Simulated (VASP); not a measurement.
# CdS (Greenockite): GW quasiparticle gap, part 2 of 3

Wanted: how far GW moves the Kohn-Sham levels of CdS (Greenockite). The cell is of the wurtzite type, one of the forms listed for this formula. The start is a cell from a database of measured crystal structures.

VASP 6.6.1, plane waves and PAW; the level of theory is named at each step.

So far, gap on the k-mesh (eV): step 3 (empty bands, k-mesh 3×3×2) 1.17.

The database entry behind the starting cell differs from later determinations by our own check (about 0.35 % long), so it need not match the best structure at ambient conditions.

### 4. G0W0, k-mesh 3×3×2

This step: G0W0 on PBE; plane waves and PAW (Cd_GW, S_GW) (VASP 6.6.1).

One pass of GW corrects the levels to first order, with G and W from the starting orbitals.

File INCAR:

```
SYSTEM = CdS
PREC = Accurate
ENCUT = 300
ISMEAR = 0
SIGMA = 0.01
LREAL = .FALSE.
GGA = PE
NBANDS = 232
ALGO = EVGW0
NELMGW = 1
ENCUTGW = 100
NOMEGA = 48
PRECFOCK = Fast
NBANDSGW = 32
LWAVE = .FALSE.
LCHARG = .FALSE.
```

File POSCAR:

```
CdS
1.0
    4.1500000000      0.0000000000      0.0000000000
   -2.0750000000      3.5940054257      0.0000000000
    0.0000000000      0.0000000000      6.7370000000
Cd S
2 2
Direct
    0.3333333333      0.6666666667      0.0000000000
    0.6666666667      0.3333333333      0.5000000000
    0.3333333333      0.6666666667      0.3750000000
    0.6666666667      0.3333333333      0.8750000000
```

File KPOINTS:

```
Automatic mesh
0
Gamma
3 3 2
0 0 0
```

PAW data sets: Cd_GW and S_GW (PBE family, release 64).

On the command line:

```bash
mpirun -np 8 vasp_std
```

Log:

```text
[banner, memory and clock lines left out]
running    8 mpi-ranks, on    1 nodes
 distrk:  each k-point on    8 cores,    1 groups
 distr:  one band on    1 cores,    8 groups

 POSCAR found type information on POSCAR CdS
 POSCAR found :  2 types and       4 ions
 [... a notice as in an earlier step ...]

|                                                                             |
|           W    W    AA    RRRRR   N    N  II  N    N   GGGG   !!!           |
|           W    W   A  A   R    R  NN   N  II  NN   N  G    G  !!!           |
|           W    W  A    A  R    R  N N  N  II  N N  N  G       !!!           |
|           W WW W  AAAAAA  RRRRR   N  N N  II  N  N N  G  GGG   !            |
|           WW  WW  A    A  R   R   N   NN  II  N   NN  G    G                |
|           W    W  A    A  R    R  N    N  II  N    N   GGGG   !!!           |
|                                                                             |
|     The default for ENCUTGWSOFT is different in this version of VASP.       |
|     please manually set ENCUTGWSOFT =100 in the INCAR file.                 |
|                                                                             |

 LDA part: xc-table for (Slater+PW92), standard interpolation
 found WAVECAR, reading the header
 POSCAR, INCAR and KPOINTS ok, starting setup
 FFT: planning ... GRIDC
 FFT: planning ... GRID_SOFT
 FFT: planning ... GRID
 reading WAVECAR
 the WAVECAR file was read successfully
 initial charge from wavefunction
 available memory per node:     45.81 GB, setting MAXMEM to     46905

 The Fermi energy was updated, please check that it is located mid-gap
 values below the HOMO (VB) or above the LUMO (CB) will cause erroneous energies
 E-fermi :   3.1548

 calculate exact exchange contribution
 the WAVEDER file was read successfully
energies w=
    0.000    0.000    0.498    0.000    0.994    0.000    1.486    0.000
    1.973    0.000    2.452    0.000    2.924    0.000    3.387    0.000
    3.841    0.000    4.287    0.000    4.725    0.000    5.156    0.000
    5.581    0.000    6.001    0.000    6.417    0.000    6.830    0.000
    7.244    0.000    7.658    0.000    8.074    0.000    8.496    0.000
    8.925    0.000    9.362    0.000    9.812    0.000   10.276    0.000
   10.759    0.000   11.263    0.000   11.793    0.000   12.355    0.000
   12.953    0.000   13.597    0.000   14.293    0.000   15.053    0.000
   15.891    0.000   16.823    0.000   17.870    0.000   19.061    0.000
   20.432    0.000   22.034    0.000   23.935    0.000   26.233    0.000
   29.074    0.000   32.679    0.000   37.405    0.000   43.868    0.000
   53.229    0.000   67.958    0.000   94.438    0.000  155.724    0.000
 responsefunction array rank=     248
 LDA part: xc-table for (Slater+PW92), standard interpolation

 min. memory requirement per mpi rank    126.4 MB, per node   1011.0 MB

 allocating   6 responsefunctions rank=   248
 shmem allocating  48 responsefunctions rank=   248
 response function shared by NCSHMEM nodes    1
 Doing            6  frequencies on each core in blocks of           48
NQ=   1    0.0000    0.0000    0.0000,
|.........|.........|.........|.........|.........|.........|.........|.........
 performed        227000 updates of chi_q(r,r)
 total number of BLAS operations        109.37 Gflops
NQ=   2    0.3333    0.0000    0.0000,
|.........|.........|.........|.........|.........|.........|.........|.........
 performed        632000 updates of chi_q(r,r)
 total number of BLAS operations        287.19 Gflops
NQ=   3    0.3333    0.3333    0.0000,
|.........|.........|.........|.........|.........|.........|.........|.........
 performed        919000 updates of chi_q(r,r)
 total number of BLAS operations        394.37 Gflops
NQ=   4    0.0000    0.0000    0.5000,
|.........|.........|.........|.........|.........|.........|.........|.........
 performed       1146000 updates of chi_q(r,r)
 total number of BLAS operations        477.81 Gflops
NQ=   5    0.3333    0.0000    0.5000,
|.........|.........|.........|.........|.........|.........|.........|.........
 performed       1551000 updates of chi_q(r,r)
 total number of BLAS operations        643.68 Gflops
NQ=   6    0.3333    0.3333    0.5000,
|.........|.........|.........|.........|.........|.........|.........|.........
 performed       1838000 updates of chi_q(r,r)
 total number of BLAS operations        763.10 Gflops
 resolving degeneracies of screened two electron integrals

 calculate QP shifts <psi_nk| G(iteration)W_0 |psi_nk>: iteration 1
 entering main loop
```

Run time: 24 s. Hardware: 8 MPI ranks of Intel Xeon 6975P-C (Granite Rapids), shared host; peak memory 1.6 GiB.

From OUTCAR (step 4):

```text
 Found      6 irreducible k-points:

   k-points           NKPTS =      6   k-points in BZ     NKDIM =     18   number of bands    NBANDS=    232

   NELECT =      36.0000    total number of electrons

 E-fermi :   3.1548

 QP shifts <psi_nk| G(iteration)W_0 |psi_nk>: iteration 1
 for sc-GW calculations column KS-energies equals QP-energies in previous step
 and V_xc(KS)=  KS-energies - (<T + V_ion + V_H > + <T+V_H+V_ion>^1  + <V_x>^1)
 k-point   1 :       0.0000    0.0000    0.0000
  band No.  KS-energies  QP-energies   sigma(KS)   V_xc(KS)     V^pw_x(r,r')   Z            occupation Imag(sigma)
    ...
     15       1.8125       1.2027     -14.0165     -13.1711     -16.4876       0.7214       2.0000       0.1364
     16       2.5226       2.0130     -14.4013     -13.7013     -16.5902       0.7280       2.0000       0.1316
     17       2.5720       2.0279     -14.5288     -13.7828     -16.8557       0.7294       2.0000       0.1359
     18       2.5720       2.0279     -14.5288     -13.7828     -16.8557       0.7294       2.0000       0.1359
     19       3.7376       3.9078      -9.6381      -9.8630      -5.7718       0.7569       0.0000      -0.0603
     20       5.3267       5.6066      -9.6076      -9.9796      -5.4831       0.7526       0.0000      -0.0651
     21       9.0078       9.3492      -9.1858      -9.6449      -4.7898       0.7436       0.0000      -0.0950
     22       9.0078       9.3492      -9.1858      -9.6449      -4.7898       0.7436       0.0000      -0.0950
    ...

 k-point   2 :       0.3333    0.0000    0.0000
  band No.  KS-energies  QP-energies   sigma(KS)   V_xc(KS)     V^pw_x(r,r')   Z            occupation Imag(sigma)
    ...
     15       0.0606      -0.6435     -13.0637     -12.0695     -15.6924       0.7082       2.0000       0.1608
     16       0.9625       0.2984     -13.3642     -12.4330     -15.9637       0.7131       2.0000       0.1388
     17       1.7478       1.1568     -13.7458     -12.9304     -16.0444       0.7248       2.0000       0.1314
     18       2.0225       1.4338     -14.1380     -13.3274     -16.5326       0.7263       2.0000       0.1342
     19       5.9644       6.2738     -10.2766     -10.6930      -6.2380       0.7429       0.0000      -0.0704
     20       6.5432       6.8189      -9.5083      -9.8766      -5.3577       0.7486       0.0000      -0.0706
     21       7.9132       8.1170      -9.2634      -9.5380      -5.0943       0.7423       0.0000      -0.0914
     22       8.7523       9.0321      -9.4784      -9.8597      -5.0508       0.7337       0.0000      -0.1060
    ...

 k-point   3 :       0.3333    0.3333    0.0000
  band No.  KS-energies  QP-energies   sigma(KS)   V_xc(KS)     V^pw_x(r,r')   Z            occupation Imag(sigma)
    ...
     15      -0.4795      -1.2243     -12.1003     -11.0323     -14.8894       0.6974       2.0000       0.1580
     16       0.7317       0.0539     -13.1185     -12.1715     -15.6648       0.7158       2.0000       0.1410
     17       0.7317       0.0539     -13.1185     -12.1715     -15.6648       0.7158       2.0000       0.1410
     18       0.9742       0.2893     -13.2623     -12.3081     -15.7564       0.7178       2.0000       0.1397
     19       7.2035       7.2046      -8.1359      -8.1372      -4.2578       0.7590       0.0000      -0.0802
     20       7.6156       8.1574     -11.1914     -11.9373      -6.7276       0.7264       0.0000      -0.0842
     21       7.6156       8.1574     -11.1914     -11.9373      -6.7276       0.7264       0.0000      -0.0842
     22       9.7121       9.8032      -9.1067      -9.2308      -4.7986       0.7335       0.0000      -0.1198
    ...

[... 8 parts as in an earlier step ...]

[... 3 further parts left out ...]
```

Numbers from this step:

| Property | Result |
| --- | --- |
| quasiparticle gap on the mesh | 1.880 eV |
| smallest direct quasiparticle gap on the mesh | 1.880 eV |
| gap of the starting orbitals on the mesh | 1.166 eV |

GW takes the gap from 1.166 to 1.880 eV. Spin-orbit coupling is left out. The value holds for 232 bands, ENCUTGW = 100 eV and this mesh, and isn't shown to be converged in them.

### 5. Ground state, k-mesh 3×3×4

This step: PBE; plane waves and PAW (Cd_GW, S_GW) (VASP 6.6.1).

The orbitals come from a self-consistent PBE run. EDIFF is tight for accurate orbitals, and a narrow smearing avoids fractional occupations.

File INCAR:

```
SYSTEM = CdS
PREC = Accurate
ENCUT = 300
EDIFF = 1E-08
NELM = 100
ISMEAR = 0
SIGMA = 0.01
LREAL = .FALSE.
ALGO = Normal
GGA = PE
NBANDS = 24
LORBIT = 11
LWAVE = .TRUE.
LCHARG = .FALSE.
KPAR = 4
```

POSCAR is that of step 4.

File KPOINTS:

```
Automatic mesh
0
Gamma
3 3 4
0 0 0
```

On the command line:

```bash
mpirun -np 8 vasp_std
```

Log:

```text
[banner, memory and clock lines left out]
running    8 mpi-ranks, on    1 nodes
[...]
[... a notice as in an earlier step ...]

 LDA part: xc-table for (Slater+PW92), standard interpolation
 POSCAR, INCAR and KPOINTS ok, starting setup
[...]
entering main loop
       N       E                     dE             d eps       ncg     rms          rms(c)
DAV:   1     0.179801018559E+03    0.17980E+03   -0.13182E+04   456   0.924E+02
DAV:   2    -0.248923039269E+01   -0.18229E+03   -0.17871E+03   640   0.321E+02
DAV:   3    -0.128122437194E+02   -0.10323E+02   -0.10256E+02   624   0.710E+01
DAV:   4    -0.133381823956E+02   -0.52594E+00   -0.52572E+00   736   0.174E+01
[...]
DAV:  14    -0.121915700798E+02   -0.21005E-06   -0.25748E-06   712   0.101E-02    0.143E-03
DAV:  15    -0.121915700651E+02    0.14691E-07   -0.35210E-07   648   0.447E-03    0.203E-04
DAV:  16    -0.121915700677E+02   -0.26139E-08   -0.31049E-08   568   0.135E-03
   1 F= -.12191570E+02 E0= -.12191570E+02  d E =-.213908E-17
 writing wavefunctions
```

It took 2.8 s on 8 MPI ranks; peak memory 1.2 GiB; 16 s of CPU time.

Parts of OUTCAR (step 5):

```text
  Total        1.4074908      1.4074908      1.2432436      0.0000000      0.0000000      0.0000000
  in kB       22.4420635     22.4420635     19.8231852      0.0000000      0.0000000      0.0000000
  external PRESSURE =      21.5691041 kB  Pullay stress =       0.0000000 kB

 POSITION                                       TOTAL-FORCE (eV/Angst)
 -----------------------------------------------------------------------------------
     -0.00000      2.39600      0.00000         0.000000     -0.000000     -0.020593
      2.07500      1.19800      3.36850        -0.000000      0.000000     -0.020593
     -0.00000      2.39600      2.52637        -0.000000      0.000000      0.020593
      2.07500      1.19800      5.89487         0.000000      0.000000      0.020593
 -----------------------------------------------------------------------------------
    total drift:                               -0.000000     -0.000000     -0.000260

  FREE ENERGIE OF THE ION-ELECTRON SYSTEM (eV)
  ---------------------------------------------------
  free  energy   TOTEN  =       -12.1915700677 eV

  energy  without entropy=      -12.1915700677  energy(sigma->0) =      -12.19157007

[... 1 part as in an earlier step ...]

[... 2 further parts left out ...]
[key lines of the parts left out:]
E-fermi :   2.6277
```

Numbers from this step:

```
free energy (TOTEN) : -12.19 eV
Fermi energy        : 2.628 eV
pressure            : 2.157 GPa
```

The cell has a gap of 1.17 eV on this mesh and a pressure of +2.2 GPa, which holds the misfit of the given cell and coordinates with this functional, and any error of cutoff, mesh and data sets. Spin-orbit coupling is left out, which can shift or reorder these edges.

### 6. Empty bands, k-mesh 3×3×4

The empty bands are made again, for the run that follows.

File INCAR:

```
SYSTEM = CdS
PREC = Accurate
ENCUT = 300
ISMEAR = 0
SIGMA = 0.01
LREAL = .FALSE.
GGA = PE
NBANDS = 232
ALGO = Exact
NELM = 1
LWAVE = .TRUE.
LCHARG = .FALSE.
LOPTICS = .TRUE.
NEDOS = 1000
CSHIFT = 0.1
```

POSCAR is that of step 5.

KPOINTS is that of step 5.

On the command line:

```bash
mpirun -np 8 vasp_std
```

Log:

```text
[... set-up lines as in an earlier step ...]
 entering main loop
       N       E                     dE             d eps       ncg     rms          rms(c)
DIA:   1    -0.121915700552E+02   -0.12192E+02    0.00000E+00     0   0.000E+00
   1 F= -.12191570E+02 E0= -.12191570E+02  d E =-.174279E-58
 writing wavefunctions
 optical routines
 imaginary and real dielectric function
 recalculating local potential from charge density
 direction            1
 direction            2
 direction            3
```

Wall time 7.4 s (8 MPI ranks); peak memory 1.4 GiB.

Parts of OUTCAR (step 6):

```text
  Total        1.4089951      1.4089951      1.2447908      0.0000000     -0.0000000      0.0000000
  in kB       22.4660480     22.4660480     19.8478544      0.0000000     -0.0000000      0.0000000
  external PRESSURE =      21.5933168 kB  Pullay stress =       0.0000000 kB

 POSITION                                       TOTAL-FORCE (eV/Angst)
 -----------------------------------------------------------------------------------
     -0.00000      2.39600      0.00000         0.000000     -0.000000     -0.020596
      2.07500      1.19800      3.36850        -0.000000      0.000000     -0.020596
     -0.00000      2.39600      2.52637        -0.000000     -0.000000      0.020596
      2.07500      1.19800      5.89487         0.000000     -0.000000      0.020596
 -----------------------------------------------------------------------------------
    total drift:                               -0.000000     -0.000000     -0.000243

  FREE ENERGIE OF THE ION-ELECTRON SYSTEM (eV)
  ---------------------------------------------------
  free  energy   TOTEN  =       -12.1915700552 eV

  energy  without entropy=      -12.1915700552  energy(sigma->0) =      -12.19157006

[... 1 part as in an earlier step ...]

[... 2 further parts left out ...]
[key lines of the parts left out:]
E-fermi :   2.6834
```

(Continued in part 3 of 3.)

[Lines on the potential files, build, host, timing and source positions are cut from VASP's logs without a mark.]

[Logs are printed without paths, hosts, clocks, repeated set-up lines and the standing remarks that a program may print on its own settings, such as how far it seeks lower states.]

[Hosts, paths, dates, database ids (printed as entryN), source tags and the programs' standing remarks are cut or masked in the printed files.]

[Pressures printed for these runs are not shown converged in the cutoff: they can be off by several GPa and have the wrong sign.]

[In band tables of VASP the shares of atoms and orbitals are scaled to a sum of 1 inside the atoms' spheres.]
